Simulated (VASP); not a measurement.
Runs of VASP 6.6.1 on TaW. The cell holds a slab with vacuum, 6 atoms: a = 2.816 Å, b = 2.816 Å, c = 26.303 Å, α = 90.00°, β = 90.00°, γ = 110.04°. 

| task | level | U | cell | atoms held fixed (from 0) | gap on the mesh (eV) | largest force (eV/Å) |
| --- | --- | --- | --- | --- | --- | --- |
| single point | PBEsol+U | Ta d U = 2 eV, W d U = 2 eV | as given | - | none | 0.46 |
| relaxation of the atoms | revPBE | - | atoms relaxed | [0, 3, 1] | none | - |
| relaxation of the atoms | PBE | - | atoms relaxed | [0, 3, 1] | none | - |
| single point | PBEsol+U | Ta d U = 4 eV, W d U = 4 eV | as given | - | none | 0.39 |
| single point | PBEsol+U | Ta d U = 8 eV, W d U = 8 eV | as given | - | none | (a) |

Alike in all rows: potentials or basis VASP PAW PBE potentials, release 64 (W_sv, Ta_pv); no spin polarisation; k mesh 7 × 7 × 1; cutoff (eV) 520; smearing fermi-dirac 0.05 eV.

Task: Fill in the values left out.

Result: (a) 0.89.

Caveats: the PAW data sets were made with another functional, which shifts forces and pressure a little (some runs); U without spin polarisation on a metal has little footing (some runs); the U is typed as a test and isn't derived for this compound (some runs).

A k mesh can miss the band edges, and the runs leave out spin-orbit coupling on Ta, W.

A gap of «none» marks a metal or a gap under the smearing width.

Wall time of the runs with 6 atoms in the input: PBEsol+U single point (3 runs), 4.2 to 4.5 min each on one MPI rank of Intel Xeon Platinum 8488C (Sapphire Rapids); revPBE relaxation, 13 min on one MPI rank of Intel Xeon Platinum 8559C (Emerald Rapids); PBE relaxation, 14 min on one MPI rank of Intel Xeon Platinum 8559C (Emerald Rapids). This isn't a like-for-like benchmark. The hosts were shared with other jobs.
